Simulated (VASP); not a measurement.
# Dielectric function of InP, part 2 of 2

Wanted: where InP absorbs light, and how strongly it screens. The cell is of the zinc-blende type, one of the forms listed for this formula. Left out of this account: 1 further run (dielectric: left out by a picked rule on small gaps (direct gap under 1 eV, or under 0.5 eV with spin-orbit coupling)). The start is a cell from a database of measured crystal structures.

VASP 6.6.1, plane waves and PAW; the level of theory is named at each step.

So far, gap on the k-mesh (eV): step 2 (ground state) 0.711; step 3 (spectrum) 0.712.

The database entry behind the starting cell differs from later determinations by our own check (0.1 to 0.3 % short, probably kX units), so it need not match the best structure at ambient conditions.

### 4. Spectrum at PBE+SOC

This step: PBE, spin-orbit coupling; plane waves and PAW (In_d, P) (VASP 6.6.1).

The spectrum is made again with PBE and spin-orbit coupling, on a coarser mesh.

The input, INCAR:

```
SYSTEM = InP
PREC = Accurate
ENCUT = 400
EDIFF = 1E-07
NELM = 100
ISMEAR = 0
SIGMA = 0.05
LREAL = .FALSE.
ALGO = Normal
GGA = PE
LNONCOLLINEAR = .TRUE.
MAGMOM = 0 0 0 0 0 0
NBANDS = 64
GGA_COMPAT = .FALSE.
LASPH = .TRUE.
LSORBIT = .TRUE.
LWAVE = .FALSE.
LCHARG = .FALSE.
KPAR = 4
LOPTICS = .TRUE.
NEDOS = 2000
CSHIFT = 0.15
```

The input, POSCAR:

```
InP
1.0
    0.0000000000      2.9305000000      2.9305000000
    2.9305000000      0.0000000000      2.9305000000
    2.9305000000      2.9305000000      0.0000000000
In P
1 1
Direct
    0.0000000000      0.0000000000      0.0000000000
    0.7500000000      0.7500000000      0.7500000000
```

The input, KPOINTS:

```
Automatic mesh
0
Gamma
8 8 8
0 0 0
```

PAW data sets: In_d and P (PBE family, release 64).

The run is started by

```
> mpirun -np 4 vasp_ncl
```

The program printed:

```text
[... set-up lines as in an earlier step ...]
 entering main loop
       N       E                     dE             d eps       ncg     rms          rms(c)
DAV:   1     0.172605632633E+03    0.17261E+03   -0.51253E+03  6520   0.536E+02
DAV:   2     0.218176856123E+02   -0.15079E+03   -0.13118E+03  5864   0.215E+02
DAV:   3    -0.742509171212E+01   -0.29243E+02   -0.28350E+02  6256   0.740E+01
DAV:   4    -0.879776910959E+01   -0.13727E+01   -0.13693E+01  6640   0.175E+01
DAV:   5    -0.883650816736E+01   -0.38739E-01   -0.38725E-01  8352   0.294E+00    0.576E+00
DAV:   6    -0.844451675656E+01    0.39199E+00   -0.14073E-01  8080   0.651E+00    0.321E+00
DAV:   7    -0.841571003019E+01    0.28807E-01   -0.10261E-01  8400   0.158E+00    0.140E+00
DAV:   8    -0.841594526340E+01   -0.23523E-03   -0.10328E-02  7752   0.671E-01    0.722E-01
DAV:   9    -0.841659689076E+01   -0.65163E-03   -0.98826E-04  6488   0.113E-01    0.137E-01
DAV:  10    -0.841672524633E+01   -0.12836E-03   -0.13158E-04  7896   0.162E-01    0.709E-02
DAV:  11    -0.841683036412E+01   -0.10512E-03   -0.62343E-05  6288   0.302E-02    0.211E-02
DAV:  12    -0.841684429797E+01   -0.13934E-04   -0.17017E-05  6896   0.186E-02    0.122E-02
DAV:  13    -0.841684442697E+01   -0.12900E-06   -0.10127E-06  7320   0.374E-03    0.608E-03
DAV:  14    -0.841684466103E+01   -0.23406E-06   -0.22646E-07  5968   0.190E-03    0.247E-03
DAV:  15    -0.841684471065E+01   -0.49616E-07   -0.90099E-08  6200   0.147E-03
   1 F= -.84168447E+01 E0= -.84168447E+01  d E =-.184736E-10  mag=     0.0000     0.0000    -0.0000
 optical routines
 imaginary and real dielectric function
 recalculating local potential from charge density
 direction            1
 direction            2
 direction            3
```

Elapsed: 30 s, on 4 MPI ranks of Intel Xeon 6975P-C (Granite Rapids), shared host; peak memory 1.6 GiB; 1.9 min of CPU time.

Parts of OUTCAR (step 4):

```text
The static configuration has the point symmetry T_d .

 Found     43 irreducible k-points:

   k-points           NKPTS =     43   k-points in BZ     NKDIM =     43   number of bands    NBANDS=     64

   NELECT =      18.0000    total number of electrons

 E-fermi :   5.4156

 k-point     1 :       0.0000    0.0000    0.0000
  band No.  band energies     occupation
    ...
     14       5.1220      1.00000
     15       5.2181      1.00000
     16       5.2181      1.00000
     17       5.2181      1.00000
     18       5.2181      1.00000
     19       5.9013      0.00000
     20       5.9013      0.00000
     21       8.9800      0.00000
     22       8.9800      0.00000
     23       9.4261      0.00000
    ...

 k-point     2 :       0.1250    0.0000    0.0000
  band No.  band energies     occupation
    ...
     14       3.6483      1.00000
     15       4.9625      1.00000
     16       4.9625      1.00000
     17       5.0321      1.00000
     18       5.0433      1.00000
     19       6.8415      0.00000
     20       6.8415      0.00000
     21       9.2574      0.00000
     22       9.2574      0.00000
     23       9.5865      0.00000
    ...

  Total        1.0124682      1.0124682      1.0124682      0.0000000      0.0000000      0.0000000
  in kB       32.2282546     32.2282546     32.2282546      0.0000000      0.0000000      0.0000000
  external PRESSURE =      32.2282546 kB  Pullay stress =       0.0000000 kB

 POSITION                                       TOTAL-FORCE (eV/Angst)
 -----------------------------------------------------------------------------------
      0.00000      0.00000      0.00000         0.000000      0.000000      0.000000
      4.39575      4.39575      4.39575        -0.000000     -0.000000     -0.000000
 -----------------------------------------------------------------------------------
    total drift:                               -0.000000     -0.000000     -0.000000

  FREE ENERGIE OF THE ION-ELECTRON SYSTEM (eV)
  ---------------------------------------------------
  free  energy   TOTEN  =        -8.4168447106 eV

  energy  without entropy=       -8.4168447106  energy(sigma->0) =       -8.41684471

 plasma frequency squared (from intraband transitions) (eV^2)
  --------------------------------------------------------------------------------------
       0.000       0.000       0.000
       0.000       0.000       0.000
       0.000       0.000       0.000

 Spin-Orbit-Coupling matrix elements
 Ion:    1  E_soc:     -0.0715101
 Ion:    2  E_soc:     -0.0011170

[... 6 parts as in an earlier step ...]

[... 6 further parts left out ...]
```

LASPH is switched on together with spin-orbit coupling, so the change from the scalar run holds both.

This step gave:

```
free energy (TOTEN)            : -8.417 eV
Fermi energy                   : 5.416 eV
pressure                       : 3.223 GPa
gap on the k-mesh              : 0.6832 eV
least direct gap on the k-mesh : 0.6832 eV
```

On-site spin-orbit energy by atom:

```csv
atom,on-site spin-orbit energy (eV)
In1,-0.0715
P2,-0.0011
```

The imaginary dielectric function, xx has structure finer than the step of the table below, so its rows give means over 0.5 eV, whole bins alone (the curve runs from 0 to 25.0 eV). Peaks (eV: height): 0.69: 7.83, 2.43: 13.4, 3.55: 14.2, 4.23: 24.1, 5.49: 15.5.

Absorption under the direct gap is the tail of the CSHIFT broadening, and fine structure depends on the mesh. Imaginary dielectric function, xx against photon energy; means over each step:

photon energy (eV), imaginary dielectric function, xx and a bar:
```
      0.5        3.9 #######
      1.0        3.2 #####
      1.5        2.5 ####
      2.0        6.2 ###########
      2.5       10.8 ###################
      3.0        7.2 #############
      3.5       12.4 ######################
      4.0       15.7 ############################
      4.5       16.7 ##############################
      5.0        9.1 ################
      5.5       13.7 #########################
      6.0        7.1 #############
      6.5        5.4 #########
      7.0        4.0 #######
      7.5        2.8 #####
      8.0        2.7 #####
      8.5        2.3 ####
      9.0        1.8 ###
      9.5        1.1 ##
     10.0        1.2 ##
     10.5        1.2 ##
     11.0        0.6 #
     11.5        0.6 #
     12.0        0.6 #
     12.5        0.5 #
     13.0        0.4 
     13.5        0.3 
     14.0        0.3 
     14.5        0.3 
     15.0        0.2 
     15.5        0.2 
     16.0        0.3 
     16.5        0.3 
     17.0        0.3 
     17.5        0.3 
     18.0        0.3 
     18.5        0.3 
     19.0        0.4 
     19.5        0.3 
     20.0        0.3 
     20.5        0.3 
     21.0        0.2 
     21.5        0.2 
     22.0        0.2 
     22.5        0.2 
     23.0        0.2 
     23.5        0.2 
     24.0        0.2 
     24.5        0.2
```

Real dielectric function, xx against photon energy:

```csv
photon energy (eV),"real dielectric function, xx"
0.0,14.9
0.5,16.7
1.0,9.78
1.5,14.1
2.0,12.7
2.5,9.45
3.0,12.2
3.5,11.1
4.0,11.5
4.5,-2.81
5.0,-0.930
5.5,-1.77
6.0,-6.25
6.5,-3.97
7.0,-3.97
7.5,-2.98
8.0,-2.49
8.5,-2.37
9.0,-2.24
9.5,-1.90
10.0,-1.12
10.5,-1.46
11.0,-1.14
11.5,-0.823
12.0,-0.578
12.5,-0.543
13.0,-0.369
13.5,-0.237
14.0,-0.138
14.5,0.0151
15.0,0.0643
15.5,0.193
16.0,0.359
16.5,0.318
17.0,0.385
17.5,0.366
18.0,0.488
18.5,0.493
19.0,0.491
19.5,0.422
20.0,0.431
20.5,0.469
21.0,0.475
21.5,0.528
22.0,0.622
22.5,0.586
23.0,0.632
23.5,0.627
24.0,0.695
24.5,0.706
```

### 5. What came out

| Item | Value |
| --- | --- |
| PBE, independent particles | eps xx at zero frequency 12.9, centre of weight of eps2 xx, over the range kept, at 5.41 eV, mesh 10×10×10 (not shown to be converged at so small a direct gap) |
| PBE with spin-orbit coupling, independent particles | eps xx at zero frequency 14.9, centre of weight of eps2 xx, over the range kept, at 5.26 eV, mesh 8×8×8 (not shown to be converged at so small a direct gap) |

**Reading.** Excitons and quasiparticle shifts are absent, so the onset can't be set against measurement and its shape can differ. The given cell is kept, although it stands at +3.3 GPa at PBE and ENCUT = 400 eV, which holds the mismatch of the given cell with this functional and any basis-set error.

[Lines on the potential files, build, host, timing and source positions are cut from VASP's logs without a mark.]

[Logs are printed without paths, hosts, clocks, repeated set-up lines and the standing remarks that a program may print on its own settings, such as how far it seeks lower states.]

[Hosts, paths, dates, database ids (printed as entryN), source tags and the programs' standing remarks are cut or masked in the printed files.]
